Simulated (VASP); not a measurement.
MgAl2C2, 5 atoms in the cell. The structure is trigonal, space group P-3m1 (No. 164). The conventional cell has a = 3.377 Å, b = 3.377 Å, c = 5.817 Å, α = 90.00°, β = 90.00°, γ = 120.00°. Around Al (site symmetry 3m) lie 4 C at 2.06 to 2.08 Å. Around Mg (site symmetry -3m) lie 6 C at 2.49 Å. C (site symmetry 3m) has 4 Al at 2.06 to 2.08 Å as nearest neighbours. 

| Item | Value |
| --- | --- |
| Program | VASP 6.6.1 |
| Task | relaxation of cell and atoms |
| Functional | PBEsol |
| Dispersion | rVV10 |
| Potentials or basis | VASP PAW PBE potentials, release 64 (Al, Mg, C) |
| Cutoff | 600 eV |
| k mesh | 7 × 7 × 4 |
| Occupations | fermi-dirac, width 0.05 eV |
| Spin | no spin polarisation |
| Further INCAR settings | ALGO = Normal; EDIFF = 1e-06; IBRION = 2; EDIFFG = -0.005; NSW = 60; ISIF = 3 |

Potentials or basis: VASP PAW PBE potentials, release 64 (Al, Mg, C).

The run is started by

```bash
$ cat potpaw_PBE.64/Al/POTCAR potpaw_PBE.64/Mg/POTCAR potpaw_PBE.64/C/POTCAR > POTCAR
$ mpirun -np 1 vasp_std > vasp.out
```

Hardware: 1 thread of Intel(R) Xeon(R) Platinum 8488C (Sapphire Rapids) (shared host).

Q: How long does it take, and how much memory?

A: Wall time 5.3 min on 1 thread of Intel(R) Xeon(R) Platinum 8488C (Sapphire Rapids), on a shared host, peak memory 0.34 GiB. Counts: scf iterations 55, k points 28, ion steps 10.
